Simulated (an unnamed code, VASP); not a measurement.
**Ca2Se3O8 (P-1): VASP beside the unnamed code**

Aim: how closely do two programs agree when they are given the same cell, functional and k mesh? Of the first pair: The structure shown is the start of the unnamed-code relaxation below; VASP solves that cell, so the two are compared at the walk's first step.

Method: plane waves, with VASP 6.6.1 beside it; r2SCAN, in the unnamed code.

**1. The starting structure**

The cell holds 26 atoms: 4 Ca, 6 Se and 16 O. Cell: a = 5.524 Å, b = 8.240 Å, c = 8.728 Å, α = 92.6°, β = 96.0°, γ = 97.2°.

**2. The unnamed code: relaxation, r2SCAN**

The unnamed code runs on its PAW soft_1 files.

The two programs are compared at the cell with which this relaxation starts, whose forces are those of its first step.

Contents of input.yaml:

```yaml
crystal:
  lattice:
    - [5.524477, 0.0, 0.0]
    - [-1.0343065, 8.1745135, 0.0]
    - [-0.9121397, -0.5154631, 8.6644357]
  atoms:
    - { symbol: Ca, position: [0.2918077, 0.16061923, 0.96134078] }
    - { symbol: Ca, position: [0.7081923, 0.83938077, 0.03865922] }
    - { symbol: Ca, position: [0.24207379, 0.95575934, 0.34737197] }
    - { symbol: Ca, position: [0.75792621, 0.04424066, 0.65262803] }
    - { symbol: Se, position: [0.82335397, 0.19161265, 0.23885556] }
    - { symbol: Se, position: [0.17664603, 0.80838735, 0.76114444] }
    - { symbol: Se, position: [0.22627021, 0.55626929, 0.18311814] }
    - { symbol: Se, position: [0.77372979, 0.44373071, 0.81688186] }
    - { symbol: Se, position: [0.27425976, 0.32377407, 0.5776981] }
    - { symbol: Se, position: [0.72574024, 0.67622593, 0.4223019] }
    - { symbol: O, position: [0.54849017, 0.81443325, 0.47939836] }
    - { symbol: O, position: [0.45150983, 0.18556675, 0.52060164] }
    - { symbol: O, position: [0.86786985, 0.7660316, 0.28060136] }
    - { symbol: O, position: [0.13213015, 0.2339684, 0.71939864] }
    - { symbol: O, position: [0.49509249, 0.47842681, 0.68780649] }
    - { symbol: O, position: [0.50490751, 0.52157319, 0.31219351] }
    - { symbol: O, position: [0.68252257, 0.2535907, 0.86942678] }
    - { symbol: O, position: [0.31747743, 0.7464093, 0.13057322] }
    - { symbol: O, position: [0.74808869, 0.57264012, 0.9630083] }
    - { symbol: O, position: [0.25191131, 0.42735988, 0.0369917] }
    - { symbol: O, position: [0.08732164, 0.87109273, 0.58384778] }
    - { symbol: O, position: [0.91267836, 0.12890727, 0.41615222] }
    - { symbol: O, position: [0.45230004, 0.92640656, 0.82090619] }
    - { symbol: O, position: [0.54769996, 0.07359344, 0.17909381] }
    - { symbol: O, position: [0.9909812, 0.91719109, 0.86037077] }
    - { symbol: O, position: [0.0090188, 0.08280891, 0.13962923] }
basis:
  ecutwfc: 500
  xc_grid: 2
hamiltonian:
  xc: r2scan
  pseudopotentials: { kind: paw, paw: { folder: soft_1 } }
kpoints:
  mp_grid: { grid: [5, 4, 3] }
scf:
  occupations: { method: fermi_dirac, width: 0.01 }
  max_iter: 150
output:
  forces: true
  stress: true
relax:
  f_tol: 0.01
  max_steps: 60
  cell: {}
checkpoint:
  write: "../r2scan.run"
  compress: false
  write_wavefunctions: false
  write_every: 100000
```

Launch:

```bash
dft run input.yaml --threads 4 --pin off --max-ram 6594MiB --backend cpu --events-out ev --progress --plain --runs-dir out
```

Numbers of over 12 decimals in the logs are rounded to 6 here.

The program printed:

```text
Engine: dft, aarch64-unknown-linux-gnu
Pseudopotentials: kind: paw
Pseudopotential: Ca, paw, valence charge 10, recommended cutoff 500 eV (meta_gga), soft_1/Ca.paw
Pseudopotential: Se, paw, valence charge 16, recommended cutoff 500 eV (meta_gga), soft_1/Se.paw
Pseudopotential: O, paw, valence charge 6, recommended cutoff 500 eV (meta_gga), soft_1/O.paw
Functional definition: r2SCAN
  parameter k0 = 0.174
  parameter k1 = 0.065
  parameter a1 = 4.9479
  exchange = r2scan_x(k0 = k0, k1 = k1, a1 = a1)
  correlation = r2scan_c
Crystal: 26 atoms, lattice volume = 391.285 Å³
Basis set: ecut = 500 eV, 9903 PW (Γ), exchange–correlation on 90×128×128 points (8 copies of the dense FFT grid, shifted against one another)
Bands: 142, of which v1, the nominal top of the filled ones, is band 116 counted from 1 (115 counted from 0)
Symmetry: 2 space group operations
Space group: P-1 (ITA 2), of the structure as read, at distance tolerance 7.3e-5 Å
k-points: 31 of 60
Non-local potential: Ca, projectors of the file, l = 0: 3, l = 1: 2, l = 2: 2
Non-local potential: Se, projectors of the file, l = 0: 2, l = 1: 2, l = 2: 3, l = 3: 1
Non-local potential: O, projectors of the file, l = 0: 2, l = 1: 2, l = 2: 1
PAW form: soft (Blöchl's): semilocal exchange-correlation on the pseudo side does not see the compensation charge
PAW frozen core: Ca, regenerated for the run's functional (the file was generated under x = pbe(κ = 0.804, μ = 0.219515), c = pbe(β = 0.066725))
PAW frozen core: Se, regenerated for the run's functional (the file was generated under x = pbe(κ = 0.804, μ = 0.219515), c = pbe(β = 0.066725))
PAW frozen core: O, regenerated for the run's functional (the file was generated under x = pbe(κ = 0.804, μ = 0.219515), c = pbe(β = 0.066725))
PAW one-centre angular grid: Ca, 302 points (default); XC on 160 Gauss nodes
PAW one-centre angular grid: Se, 590 points (default); XC on 160 Gauss nodes
PAW one-centre angular grid: O, 302 points (default); XC on 160 Gauss nodes
Initial density: superposition of atomic densities (chi_scale 0.1, normalization cell, long waves kept (reshape's long-wave potential 0.59 eV rms))
Initial wavefunctions: pseudopotential atomic-orbital guess
Functional: x = r2scan, c = r2scan; τ floored in thin density (d = 2e-4 eV/Å³)
SCF iter   1: F=—  HF=-49279.675217 eV  |F-HF|=—  |Δ(HF+E_count)|=         —  Δρ=9.10e-2  dr2=8.41e1  dr2_τ=2.54e0  ethr=3.10e-3  ⟨swp⟩=11.2  Hψ=21720  notcnv=0  defer=220
preconditioner: auto → Resta (q_TF=auto, 2.501 Å⁻¹)  ε∞=4.7  [insulator: Δε(μ)=1.579 eV  Ē_g=11.342 eV  σ=0.010 eV  W_gap=1.00  n_scr=102 (ndim 8)  ℏωp=21.9 eV  f_vac=0.060  D(μ)=0.00/eV (n_scr^D=0)  ε∞_Penn≈4.7]
SCF iter   2: F=—  HF=-49261.205418 eV  |F-HF|=—  |Δ(HF+E_count)|=    1.85e1  Δρ=4.30e-2  dr2=1.60e1  dr2_τ=4.66e-1  ethr=3.10e-3  ⟨swp⟩=3.9  Hψ=8235  notcnv=0  defer=613
SCF iter   3: F=—  HF=-49257.393533 eV  |F-HF|=—  |Δ(HF+E_count)|=    3.81e0  Δρ=1.60e-2  dr2=1.81e0  dr2_τ=1.18e-1  ethr=3.10e-3  ⟨swp⟩=4.1  Hψ=8004  notcnv=0  defer=594
automatic band count: iteration 3 solves 141 bands in place of 142: the levels show a gap, and the empty bands left out lie too high to hold charge; the band table lists the bands solved (type scf.n_extra_bands for more)
SCF iter   4: F=—  HF=-49257.119231 eV  |F-HF|=—  |Δ(HF+E_count)|=   2.74e-1  Δρ=7.93e-3  dr2=2.74e-1  dr2_τ=1.85e-2  ethr=7.79e-4  ⟨swp⟩=4.6  Hψ=6317  notcnv=0  defer=377
automatic band count: iteration 4 solves 134 bands in place of 141: the levels show a gap, and the empty bands left out lie too high to hold charge; the band table lists the bands solved (type scf.n_extra_bands for more)
SCF iter   5: F=—  HF=-49257.087119 eV  |F-HF|=—  |Δ(HF+E_count)|=   3.21e-2  Δρ=3.16e-3  dr2=3.92e-2  dr2_τ=4.13e-3  ethr=1.18e-4  ⟨swp⟩=3.8  Hψ=7929  notcnv=0  defer=380
SCF iter   6: F=—  HF=-49257.087478 eV  |F-HF|=—  |Δ(HF+E_count)|=   3.59e-4  Δρ=1.24e-3  dr2=5.63e-3  dr2_τ=6.20e-4  ethr=1.69e-5  ⟨swp⟩=4.1  Hψ=6362  notcnv=0  defer=380
SCF iter   7: F=—  HF=-49257.087598 eV  |F-HF|=—  |Δ(HF+E_count)|=   1.20e-4  Δρ=4.60e-4  dr2=7.24e-4  dr2_τ=6.81e-5  ethr=2.43e-6  ⟨swp⟩=3.1  Hψ=7665  notcnv=0  defer=380
SCF iter   8: F=—  HF=-49257.087931 eV  |F-HF|=—  |Δ(HF+E_count)|=   3.33e-4  Δρ=1.09e-4  dr2=5.82e-5  dr2_τ=3.58e-6  ethr=3.12e-7  ⟨swp⟩=2.0  Hψ=7153  notcnv=0  defer=380
SCF iter   9: F=—  HF=-49257.087958 eV  |F-HF|=—  |Δ(HF+E_count)|=   2.73e-5  Δρ=6.51e-5  dr2=1.60e-5  dr2_τ=1.44e-6  ethr=2.51e-8  ⟨swp⟩=2.0  Hψ=7750  notcnv=0  defer=380
SCF iter  10: F=—  HF=-49257.087960 eV  |F-HF|=—  |Δ(HF+E_count)|=   1.39e-6  Δρ=2.25e-5  dr2=2.27e-6  dr2_τ=1.51e-7  ethr=6.92e-9  ⟨swp⟩=2.0  Hψ=7370  notcnv=0  defer=380
[...]
Crystal: 26 atoms, lattice volume = 391.355 Å³
[...]
automatic band count: iteration 1 solves 134 bands in place of 142: the levels show a gap, and the empty bands left out lie too high to hold charge; the band table lists the bands solved (type scf.n_extra_bands for more)
[...]
SCF iter   3: F=—  HF=-49257.102804 eV  |F-HF|=—  |Δ(HF+E_count)|=   3.30e-6  Δρ=4.88e-5  dr2=6.82e-6  dr2_τ=9.29e-7  ethr=1.16e-8  ⟨swp⟩=2.0  Hψ=6384  notcnv=0
[...]
SCF iter   2: F=—  HF=-49257.102842 eV  |F-HF|=—  |Δ(HF+E_count)|=   1.62e-5  Δρ=1.14e-5  dr2=1.57e-8  dr2_τ=2.48e-7  ethr=2.39e-11  ⟨swp⟩=3.4  Hψ=11389  notcnv=0  defer=1
SCF iter   3: F=—  HF=-49257.102843 eV  |F-HF|=—  |Δ(HF+E_count)|=   3.66e-7  Δρ=3.63e-6  dr2=2.70e-9  dr2_τ=2.43e-8  ethr=6.77e-12  ⟨swp⟩=2.0  Hψ=7979  notcnv=0
SCF iter   4: F=-49257.102843 eV  HF=-49257.102843 eV  |F-HF|=1.16e-10  |Δ(HF+E_count)|=   4.25e-8  Δρ=2.15e-7  dr2=1.21e-10  dr2_τ=3.95e-11  ethr=1.00e-12  ⟨swp⟩=3.0  Hψ=18638  notcnv=0
SCF 6 converged in 4 iterations: F = -49257.102843 eV  dr2 = 1.21e-10
relax step   6: F+E_penalty+E_count = -49257.10284261 eV  Δ(F+E_penalty+E_count) = -3.348e-5 eV  max|allowed force component| = 8.151e-3 eV/Å  Δτ_max = 0.0000 Å  P = +0.009 GPa  Ω = 391.355 Å³  stress off target by 1.61e-2 GPa  SCF on the basis re-selected at this cell (its energy is not comparable with the rows above)  (4 SCF iters)
basis re-selected at this cell: Δ(F+E_penalty+E_count) = -3.348e-5 eV, ΔP = +0.001 GPa vs the last step (what re-selecting the basis moved, of the pressure what is left beyond the Pulay correction that the steps carried, after the strain that the cell walked since its last selection, with what the two solves' SCF thresholds leave and, on support functions, any second-order correction that the steps lacked; it is no m [...]
SCF converged after 4 iterations
Free energy (F): -49257.102843 eV
Harris-Foulkes:  -49257.102843 eV  (|F-HF|=1.16e-10)
Internal energy: -49257.102843 eV  (E = F + TS)
E sigma→0 (E₀):  -49257.102843 eV
Fermi energy:    6.920366 eV
--- Per-component energies (eV) ---
  E_band       = -3645.894347
  E_kinetic    = 4396.214074
  E_local      = -27536.670899  (includes V_loc(G=0)·N_el)
  E_nonlocal   = -923.526562
  E_hartree    = 12689.380075
  E_xc         = -2129.814838
  E_vxc        = -2948.814306  (∫ρ·V_xc dr)
  E_paw        = -18971.246810  (= ΣΔE_a)
  E_vpaw       = -2196.633585  (= ΣTr[D̂ρ^β])
  E_aug_tail   = 0.004050  (compensation charges beyond the density's cutoff)
  E_vtau       = 184.771950  (kinetic-family band-sum trace: ∫τ·v_τ [+ j·A + Jᵃ·Aᵃ] dr)
  E_ewald      = -16769.459652
  E_core_change = -11.982280  (= ΣΔE_core)
  E_smearing   = -0.000000  (= −TS)
  E_closure    = 0.000000  (closes the sum)
  Σ components = -49257.102843   (vs F -49257.102843, Δ=0.00e0)
--- Forces (eV/Å), atoms counted from 1 ---
  atom   1  Ca     0.00029102     0.00055767     0.00018177
  atom   2  Ca    -0.00029102    -0.00055767    -0.00018177
  atom   3  Ca    -0.00289107    -0.00157550     0.00237122
  atom   4  Ca     0.00289107     0.00157550    -0.00237122
  atom   5  Se     0.00359243     0.00461481     0.00123803
  atom   6  Se    -0.00359243    -0.00461481    -0.00123803
  atom   7  Se    -0.00520952     0.00548660    -0.00215123
  atom   8  Se     0.00520952    -0.00548660     0.00215123
  atom   9  Se     0.00541060     0.00627578     0.00454367
  atom  10  Se    -0.00541060    -0.00627578    -0.00454367
  atom  11  O     -0.00298540     0.00174893     0.00389072
  atom  12  O      0.00298540    -0.00174893    -0.00389072
  atom  13  O      0.00611624     0.00112771    -0.00381079
  atom  14  O     -0.00611624    -0.00112771     0.00381079
  atom  15  O     -0.00815054     0.00027351    -0.00707376
  atom  16  O      0.00815054    -0.00027351     0.00707376
  atom  17  O     -0.00095785    -0.00151840     0.00112936
  atom  18  O      0.00095785     0.00151840    -0.00112936
  atom  19  O      0.00153584     0.00158220    -0.00013704
  atom  20  O     -0.00153584    -0.00158220     0.00013704
  atom  21  O      0.00092896     0.00221057    -0.00393571
  atom  22  O     -0.00092896    -0.00221057     0.00393571
  atom  23  O      0.00539557     0.00522249     0.00342482
  atom  24  O     -0.00539557    -0.00522249    -0.00342482
  atom  25  O     -0.00192649     0.00036358     0.00268457
  atom  26  O      0.00192649    -0.00036358    -0.00268457
  max |Σ_I F_I| component: 0.00e0 eV/Å
--- Stress (GPa, compression-positive) ---
        0.007754      -0.003192       0.001781
       -0.003191       0.014812       0.000198
        0.001781       0.000198       0.003714
  P = ⅓ Tr σ = 0.0088 GPa (0.088 kbar)
--- Relaxed structure (5 steps of the walk, 5 accepted, 1 SCFs on fresh bases) ---
  F+E_penalty+E_count = -49257.10284261 eV   max|allowed force component| = 8.151e-3 eV/Å   (the final SCF, on the basis selected at the relaxed cell)
  cell:  # Å, volume = 391.3548 Å³
    - [5.521130, -0.00592267, 0.00344943]
    - [-1.042444, 8.184130, -0.013600]
    - [-0.905625, -0.528752, 8.662499]
  atoms:
    - { symbol: Ca, position: [0.292084, 0.160846, 0.961913] }
    - { symbol: Ca, position: [0.707916, 0.839154, 0.038087] }
    - { symbol: Ca, position: [0.242084, 0.955758, 0.347432] }
    - { symbol: Ca, position: [0.757916, 0.044242, 0.652568] }
    - { symbol: Se, position: [0.824297, 0.189895, 0.239650] }
    - { symbol: Se, position: [0.175703, 0.810105, 0.760350] }
    - { symbol: Se, position: [0.226967, 0.556340, 0.182346] }
    - { symbol: Se, position: [0.773033, 0.443660, 0.817654] }
    - { symbol: Se, position: [0.274956, 0.322634, 0.579333] }
    - { symbol: Se, position: [0.725044, 0.677366, 0.420667] }
    - { symbol: O, position: [0.548551, 0.814648, 0.478190] }
    - { symbol: O, position: [0.451449, 0.185352, 0.521810] }
    - { symbol: O, position: [0.867323, 0.766770, 0.279897] }
    - { symbol: O, position: [0.132677, 0.233230, 0.720103] }
    - { symbol: O, position: [0.494591, 0.477845, 0.688794] }
    - { symbol: O, position: [0.505409, 0.522155, 0.311206] }
    - { symbol: O, position: [0.681869, 0.254755, 0.869971] }
    - { symbol: O, position: [0.318131, 0.745245, 0.130029] }
    - { symbol: O, position: [0.748205, 0.572924, 0.962792] }
    - { symbol: O, position: [0.251795, 0.427076, 0.037208] }
    - { symbol: O, position: [0.088708, 0.873200, 0.584205] }
    - { symbol: O, position: [0.911292, 0.126800, 0.415795] }
    - { symbol: O, position: [0.451460, 0.926499, 0.821112] }
    - { symbol: O, position: [0.548540, 0.073501, 0.178888] }
    - { symbol: O, position: [0.990331, 0.917806, 0.859965] }
    - { symbol: O, position: [0.00966895, 0.082194, 0.140035] }
```

It took 5.2 min on 4 threads of Arm Neoverse V1, shared host; peak memory 2.9 GiB.

(Part 1 of 3 ends here.)

[Lines on the potential files, build, host, timing and source positions are cut from VASP's logs without a mark.]

[Logs are printed without paths, hosts, clocks, repeated set-up lines and the standing remarks that a program may print on its own settings, such as how far it seeks lower states.]

[Hosts, paths, dates, database ids (printed as entryN), source tags and the programs' standing remarks are cut or masked in the printed files.]

[VASP runs that did not converge can be left out without a line of their own.]
